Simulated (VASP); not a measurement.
ScF3:

```
CELL_PARAMETERS angstrom
4.06248 0.00000 0.00000
0.00000 4.06248 0.00000
0.00000 0.00000 4.06248
ATOMIC_POSITIONS crystal
Sc 0.00000 0.00000 0.00000
F 0.50000 0.00000 0.00000
F 0.00000 0.50000 0.00000
F 0.00000 0.00000 0.50000
```


Base run:

| Item | Value |
| --- | --- |
| Program | VASP 6.6.1 |
| Functional | r2SCAN |
| Potentials or basis | VASP PAW PBE potentials, release 64 (Sc_sv, F) |
| Cutoff | 520 eV |
| k mesh | 6 × 6 × 6 |
| Occupations | gaussian, width 0.02 eV |
| Spin | no spin polarisation |

Its results: band gap on the k mesh 6.88 eV, indirect (least direct gap 7.39 eV); pressure -1.5 GPa.

Task: The run is repeated on the same cell with these changes: functional from r2SCAN to PBE; further incar settings from ALGO = Normal; EDIFF = 1e-06; NBANDS = 24 to ALGO = Fast; EDIFF = 1e-06; NBANDS = 24. What comes out?

Result: Band gap on the k mesh 6.12 eV, indirect (least direct gap 6.63 eV); pressure 0.5 GPa.

Caveats: the PAW data sets were made with another functional, which shifts forces and pressure a little (some runs).

A k mesh can miss the band edges.

Wall time of the runs with 4 atoms in the input: PBE single point, 33 s; r2SCAN single point, 2.4 min. They ran on one MPI rank of Intel Xeon Platinum 8488C (Sapphire Rapids). Launch command: `mpirun -np 1 vasp_std > vasp.out`. This isn't a like-for-like benchmark. The hosts were shared with other jobs, which can slow a run.
